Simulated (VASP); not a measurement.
# MnCoO4 (Cmmm) in VASP: single point with LDA

Aim: the single point of MnCoO4 with LDA.

Program: VASP 6.6.1. These are calculated values, not measurements. Logs are shortened: lines on timing, memory, paths and dates and some standing lists are left out, and cuts for length are marked.

### Step 1. The cell of the first run

The structure is orthorhombic, space group Cmmm (No. 65). Conventional cell: a = 6.131 Å, b = 6.186 Å, c = 2.917 Å, α = 90.00°, β = 90.00°, γ = 90.00°. Within 2.5 Å of Mn (site symmetry mmm) lie 6 O at 1.91 Å. Within 2.4 Å of Co (site symmetry mmm) lie 6 O at 1.84 to 1.87 Å. Within 2.5 Å of O (site symmetry m2m) lie 2 Co at 1.87 Å and 1 Mn at 1.91 Å and 1 O at 2.36 Å. O (site symmetry 2mm) has 1 Co at 1.84 Å and 2 Mn at 1.91 Å within 2.4 Å.

### Step 2. Single point, LDA, collinear spin, ferromagnetic start

Input file INCAR:

```
SYSTEM = MnCoO4
ALGO     = Normal         ! electronic algorithm
EDIFF    = 1E-6           ! SCF threshold, eV
ENCUT    = 520            ! plane-wave cutoff, eV
GGA      = CA             ! functional
ISIF     = 2              ! what is computed and relaxed
ISMEAR   = -1             ! smearing method
ISPIN    = 2              ! spin polarisation
LASPH    = .True.         ! aspherical terms in the spheres
LCHARG   = .False.        ! write CHGCAR
LMAXMIX  = 4              ! l up to which the mixer works
LORBIT   = 11             ! projections on sites
LREAL    = .False.        ! projectors in reciprocal space
LWAVE    = .False.        ! write WAVECAR
MAGMOM   = 4.5 3 0 0 0 0  ! initial moments
NBANDS   = 36             ! bands
NELM     = 150            ! most SCF steps
PREC     = Accurate       ! precision mode
SIGMA    = 0.1            ! smearing width, eV
```

Input file KPOINTS:

```
k-points
0
Gamma
  6 6 10
  0 0 0
```

Input file POSCAR:

```
MnCoO4
1.0
    3.0654290000     -3.0928080000      0.0000000000
    3.0654290000      3.0928080000      0.0000000000
    0.0000000000      0.0000000000      2.9165930000
Mn Co O
1 1 4
Direct
    0.0000000000      0.0000000000      0.5000000000
    0.5000000000      0.5000000000      0.0000000000
    0.6904210000      0.3095790000      0.5000000000
    0.2003670000      0.2003670000      0.0000000000
    0.7996330000      0.7996330000      0.0000000000
    0.3095790000      0.6904210000      0.5000000000
```

Potentials or basis: VASP PAW LDA potentials, release 64 (Mn_pv, Co, O).

Started as:

```
$ cat potpaw_LDA.64/Mn_pv/POTCAR potpaw_LDA.64/Co/POTCAR potpaw_LDA.64/O/POTCAR > POTCAR
$ mpirun -np 1 vasp_std > vasp.out
```

OUTCAR:

```text
SYSTEM = MnCoO4
   EDIFF = 1E-6
   ENCUT = 520
   GGA = CA
   ISIF = 2
   ISMEAR = -1
   ISPIN = 2
   LASPH = .True.
   LORBIT = 11
   LREAL = .False.
   NELM = 150
   PREC = Accurate

 ion  position               nearest neighbor table
   1  0.000  0.000  0.500-   4 1.91   5 1.91   4 1.91   5 1.91   3 1.91   6 1.91
   2  0.500  0.500  0.000-   4 1.84   5 1.84   3 1.87   6 1.87   3 1.87   6 1.87
   3  0.690  0.310  0.500-   2 1.87   2 1.87   1 1.91
   4  0.200  0.200  0.000-   2 1.84   1 1.91   1 1.91
   5  0.800  0.800  0.000-   2 1.84   1 1.91   1 1.91
   6  0.310  0.690  0.500-   2 1.87   2 1.87   1 1.91

  LATTYP: Found a base centered orthorhombic cell.
 ALAT       =     6.1308580000
 B/A-ratio  =     1.0089315394
 C/A-ratio  =     0.4757234632

  Lattice vectors:

 A1 = (   3.0654290000,  -3.0928080000,   0.0000000000)
 A2 = (   3.0654290000,   3.0928080000,   0.0000000000)
 A3 = (   0.0000000000,   0.0000000000,   2.9165930000)

Analysis of symmetry for initial positions (statically):
=====================================================================
 Subroutine PRICEL returns:
 Original cell was already a primitive cell.

 Routine SETGRP: Setting up the symmetry group for a
 base centered orthorhombic supercell.

 Subroutine GETGRP returns: Found  8 space group operations
 (whereof  8 operations were pure point group operations)
 out of a pool of  8 trial point group operations.

The static configuration has the point symmetry D_2h.

Analysis of symmetry for dynamics (positions and initial velocities):
=====================================================================
 Subroutine PRICEL returns:
 Original cell was already a primitive cell.

 Routine SETGRP: Setting up the symmetry group for a
 base centered orthorhombic supercell.

 Subroutine GETGRP returns: Found  8 space group operations
 (whereof  8 operations were pure point group operations)
 out of a pool of  8 trial point group operations.

The dynamic configuration has the point symmetry D_2h.

Analysis of structural, dynamic, and magnetic symmetry:
=====================================================================
 Subroutine PRICEL returns:
 Original cell was already a primitive cell.

 Routine SETGRP: Setting up the symmetry group for a
 base centered orthorhombic supercell.

 Subroutine GETGRP returns: Found  8 space group operations
 (whereof  8 operations were pure point group operations)
 out of a pool of  8 trial point group operations.

The overall configuration has the point symmetry D_2h.

 Subroutine INISYM returns: Found  8 space group operations
 (whereof  8 operations are pure point group operations),
 and found     1 'primitive' translations

----------------------------------------------------------------------------------------

                                     Primitive cell

  volume of cell :      55.3032

  direct lattice vectors                    reciprocal lattice vectors
     3.065429000 -3.092808000  0.000000000     0.163109307 -0.161665386  0.000000000
     3.065429000  3.092808000  0.000000000     0.163109307  0.161665386  0.000000000
     0.000000000  0.000000000  2.916593000     0.000000000  0.000000000  0.342865803

  length of vectors
     4.354574179  4.354574179  2.916593000     0.229652658  0.229652658  0.342865803

  position of ions in fractional coordinates (direct lattice)
     0.000000000  0.000000000  0.500000000
     0.500000000  0.500000000  0.000000000
     0.690421000  0.309579000  0.500000000
     0.200367000  0.200367000  0.000000000
     0.799633000  0.799633000  0.000000000
     0.309579000  0.690421000  0.500000000

  ion indices of the primitive-cell ions
   primitive index   ion index
                 1           1
                 2           2
                 3           3
                 4           4
                 5           5
                 6           6

[... 28 lines left out ...]
  0.000000  0.000000  0.000000      1.000000
  0.166667  0.000000  0.000000      4.000000
  0.333333  0.000000  0.000000      4.000000
  0.500000  0.000000  0.000000      2.000000
  0.166667  0.166667  0.000000      2.000000
  0.333333  0.166667  0.000000      4.000000
[... 16 lines left out ...]
  0.333333  0.333333  0.100000      4.000000
  0.500000  0.333333  0.100000      8.000000
 [... further k-points ...]
   k-points           NKPTS =     78   k-points in BZ     NKDIM =     78   number of bands    NBANDS=     36
   number of dos      NEDOS =    301   number of ions     NIONS =      6
   total plane-waves  NPLWV =  24576
   dimension x,y,z NGX =    32 NGY =   32 NGZ =   24
   dimension x,y,z NGXF=    64 NGYF=   64 NGZF=   48
   ions per type =               1   1   4
   NGX,Y,Z   is equivalent  to a cutoff of  12.22, 12.22, 13.68 a.u.
   NGXF,Y,Z  is equivalent  to a cutoff of  24.43, 24.43, 27.36 a.u.
 SYSTEM =  MnCoO4
   PREC   = accura    normal or accurate (medium, high low for compatibility)
   ISTART =      0    job   : 0-new  1-cont  2-samecut
   ICHARG =      2    charge: 1-file 2-atom 10-const
   ISPIN  =      2    spin polarized calculation?
   LNONCOLLINEAR =      F non collinear calculations
   LSORBIT =      F    spin-orbit coupling
   LASPH  =      T    aspherical Exc in radial PAW
   ENCUT  =  520.0 eV  38.22 Ry    6.18 a.u.   8.10  8.10  5.42*2*pi/ulx,y,z
   NELM   =    150;   NELMIN=  2; NELMDL= -5     # of ELM steps
   EDIFF  = 0.1E-05   stopping-criterion for ELM
   LREAL  =      F    real-space projection
   EDIFFG = 0.1E-04   stopping-criterion for IOM
   NSW    =      0    number of steps for IOM
   IBRION =     -1    ionic relax: 0-MD 1-quasi-New 2-CG
   NFREE  =      0    steps in history (QN), initial steepest desc. (CG)
   ISIF   =      2    stress and relaxation
   ISYM   =      2    0-nonsym 1-usesym 2-fastsym
   POTIM  = 0.5000    time-step for ionic-motion
   TEBEG  =    0.0;   TEEND  =   0.0 temperature during run
   PSTRESS=    0.0 pullay stress
   NELECT =      46.0000    total number of electrons
   NUPDOWN=      -1.0000    fix difference up-down
   EMIN   =  10.00;   EMAX   =-10.00  energy-range for DOS
   EFERMI =   0.00;   METHOD = LEGACY
   ISMEAR =    -1;   SIGMA  =   0.10  broadening in eV -4-tet -1-fermi 0-gaus
   EFERMI_NEDOS =   21; number of points for ismear=-14 and -15
   IALGO  =     38    algorithm
   IMIX   =      4    mixing-type and parameters
     AMIX     =   0.40;   BMIX     =  1.00
     AMIX_MAG =   1.60;   BMIX_MAG =  1.00
  volume/ion in A,a.u.               =       9.22        62.20
  Fermi-wavevector in a.u.,A,eV,Ry     =   1.539610  2.909441 32.251241  2.370399
  Thomas-Fermi vector in A             =   2.645814
   LORBIT       =     11    0 simple, 1 ext, 2 COOP (PROOUT), +10 PAW based schemes
   GGA     = CA    functional components
   LHFCALC =     F    Hartree Fock is set to
   AEXX    =    0.0000 exact exchange contribution
   IVDW    =     0    specifies the selected vdW correction
   LEPSILON=     F    determine dielectric tensor
   LRPA    =     F    only Hartree local field effects (RPA)
 spin polarized calculation
  energy-cutoff  :      520.00
  volume of cell :       55.30
 maximum number of plane-waves:      1520
   NGX = 17   NGY = 17   NGZ = 11

 number of electron      46.0000007 magnetization       1.5374361

 Free energy of the ion-electron system (eV)
  ---------------------------------------------------
  ext. energy  EPLUGINS =         0.00000000
  ---------------------------------------------------
  free energy    TOTEN  =       -48.98985870 eV

  energy without entropy =      -48.86030661  energy(sigma->0) =      -48.92508266

 E-fermi :   4.9443     XC(G=0): -12.5622

 val. band max:        4.9435408642   @ k =   0.3333   0.3333   0.2000
 cond. band min:       4.9446109885   @ k =   0.5000   0.3333   0.5000
 fundamental gap:      0.0010701243
 Fermi energy:         4.9442925256

 spin component 1

 k-point     1 :       0.0000    0.0000    0.0000
  band No.  band energies     occupation
      1     -44.8447      1.00000
      2     -44.8098      1.00000
      3     -44.7998      1.00000
      4     -14.7647      1.00000
      5     -12.6803      1.00000
      6     -12.5136      1.00000
[... 901 lines left out ...]
     34      19.9123      0.00000
     35      20.0474      0.00000

 [... further k-points ...]

 spin component 2

 k-point     1 :       0.0000    0.0000    0.0000
  band No.  band energies     occupation
      1     -42.7494      1.00000
      2     -42.6875      1.00000
      3     -42.6848      1.00000
      4     -14.7682      1.00000
      5     -12.6917      1.00000
      6     -12.4805      1.00000
[... 901 lines left out ...]
     34      19.9751      0.00000
     35      20.1509      0.00000

 [... further k-points ...]

 [bands above 35 left out]

------------------------ aborting loop because EDIFF is reached ----------------------------------------

  FORCE on cell =-STRESS in cart. coord.  units (eV):
  Direction    XX          YY          ZZ          XY          YZ          ZX
  --------------------------------------------------------------------------------------
  -------------------------------------------------------------------------------------
  Total       -5.3358829     -7.5827428     -9.7312484     -0.0000000      0.0000000      0.0000000
  in kB     -154.5848127   -219.6781485   -281.9220813     -0.0000000      0.0000000      0.0000000
  external PRESSURE =    -218.7283475 kB  Pullay stress =       0.0000000 kB

 VOLUME and BASIS-vectors are now :
 -----------------------------------------------------------------------------
  energy-cutoff  :      520.00
  volume of cell :       55.30
      direct lattice vectors                 reciprocal lattice vectors
     3.065429000 -3.092808000  0.000000000     0.163109307 -0.161665386  0.000000000
     3.065429000  3.092808000  0.000000000     0.163109307  0.161665386  0.000000000
     0.000000000  0.000000000  2.916593000     0.000000000  0.000000000  0.342865803

 POSITION                                       TOTAL-FORCE (eV/Angst)
 -----------------------------------------------------------------------------------
      0.00000      0.00000      1.45830        -0.000000      0.000000     -0.000000
      3.06543      0.00000      0.00000        -0.000000      0.000000     -0.000000
      3.06543     -1.17787      1.45830        -0.000000     -0.508835      0.000000
      1.22842      0.00000      0.00000        -0.991392      0.000000     -0.000000
      4.90244      0.00000      0.00000         0.991392      0.000000     -0.000000
      3.06543      1.17787      1.45830        -0.000000      0.508835      0.000000
 -----------------------------------------------------------------------------------
    total drift:                               -0.000000     -0.000000     -0.000000

  FREE ENERGIE OF THE ION-ELECTRON SYSTEM (eV)
  ---------------------------------------------------
  free  energy   TOTEN  =       -48.9898587044 eV

  energy  without entropy=      -48.8603066092  energy(sigma->0) =      -48.92508266

 total charge

# of ion       s       p       d       tot
------------------------------------------
    1        0.341   6.436   4.921  11.698
    2        0.463   0.758   7.221   8.441
    3        1.560   3.367   0.000   4.927
    4        1.559   3.390   0.000   4.949
    5        1.559   3.390   0.000   4.949
    6        1.560   3.367   0.000   4.927
--------------------------------------------------
tot          7.042  20.708  12.142  39.892

 magnetization (x)

# of ion       s       p       d       tot
------------------------------------------
    1        0.012   0.018   2.044   2.075
    2        0.001   0.004  -0.454  -0.449
    3       -0.001  -0.057   0.000  -0.058
    4       -0.000   0.000   0.000  -0.000
    5       -0.000   0.000   0.000  -0.000
    6       -0.001  -0.057   0.000  -0.058
--------------------------------------------------
tot          0.010  -0.091   1.590   1.510
```

Run time: 3.2 min. Hardware: 1 thread of Intel Xeon Platinum 8375C at 2.90GHz (Ice Lake), shared host; peak memory 0.32 GiB.

What came out:

| Quantity | Value |
| --- | --- |
| Free energy | -48.9899 eV |
| Pressure | -21.9 GPa |
| Largest force | 0.991 eV/Å |
| Net moment | 1.54 μB per cell |
| Site moments | Mn +2.08; Co -0.45; O -0.06, -0.00 μB |
| Valence electrons inside the program's atomic spheres | Mn 11.70; Co 8.44; O 4.93, 4.95 |

Forces in eV/Å, atoms in the order of the input:
```
Mn   0.000  0.000  0.000
Co   0.000  0.000  0.000
O    0.000 -0.509  0.000
O   -0.991  0.000  0.000
O    0.991  0.000  0.000
O    0.000  0.509  0.000
```

Levels at points of the mesh, in eV from the Fermi level:
Spin up:
```tsv
k point	band 20	band 21	band 22	band 23	band 24	band 25	band 26	band 27	band 28	band 29
(0.00, 0.00, 0.00)	-1.57	-1.43	-1.01	-1.00	-0.46	-0.08	0.44	2.50	2.68	3.38
(0.50, 0.00, 0.00)	-1.38	-1.10	-0.99	-0.69	-0.36	-0.08	2.14	2.23	2.30	2.38
(0.50, 0.50, 0.00)	-1.95	-1.94	-1.63	-1.56	0.36	0.50	1.47	1.57	2.46	2.65
(0.00, 0.00, 0.50)	-1.58	-1.19	-0.56	-0.37	0.18	0.43	1.29	1.33	1.39	1.60
(0.50, 0.00, 0.50)	-1.80	-1.62	-1.58	-1.17	0.17	0.26	0.42	0.49	3.09	3.10
(0.50, 0.50, 0.50)	-1.57	-1.16	-0.58	-0.49	-0.43	-0.19	1.42	1.63	1.89	1.95
```
Spin down:
```
           k point  band 20  band 21  band 22  band 23  band 24  band 25
(0.00, 0.00, 0.00)    -1.09    -1.03    -0.64    -0.53    -0.18     0.70
(0.50, 0.00, 0.00)    -1.27    -1.04    -0.56     0.34     0.59     1.21
(0.50, 0.50, 0.00)    -1.87    -1.78    -0.68    -0.19     0.09     1.62
(0.00, 0.00, 0.50)    -1.52    -0.78     0.04     0.62     0.87     1.03
(0.50, 0.00, 0.50)    -1.73    -1.48    -1.15     0.18     0.69     0.81
(0.50, 0.50, 0.50)    -1.49    -0.70    -0.55     0.52     0.65     0.96
```

Caveat: semilocal functionals often make such compounds metallic where correlation or magnetic order opens a gap, which also shifts bond lengths; only a ferromagnetic start was run, and an antiferromagnetic order may lie lower in energy. With open d or f shells a metallic result of LDA can be an artefact of self-interaction; +U or a hybrid may open a gap.
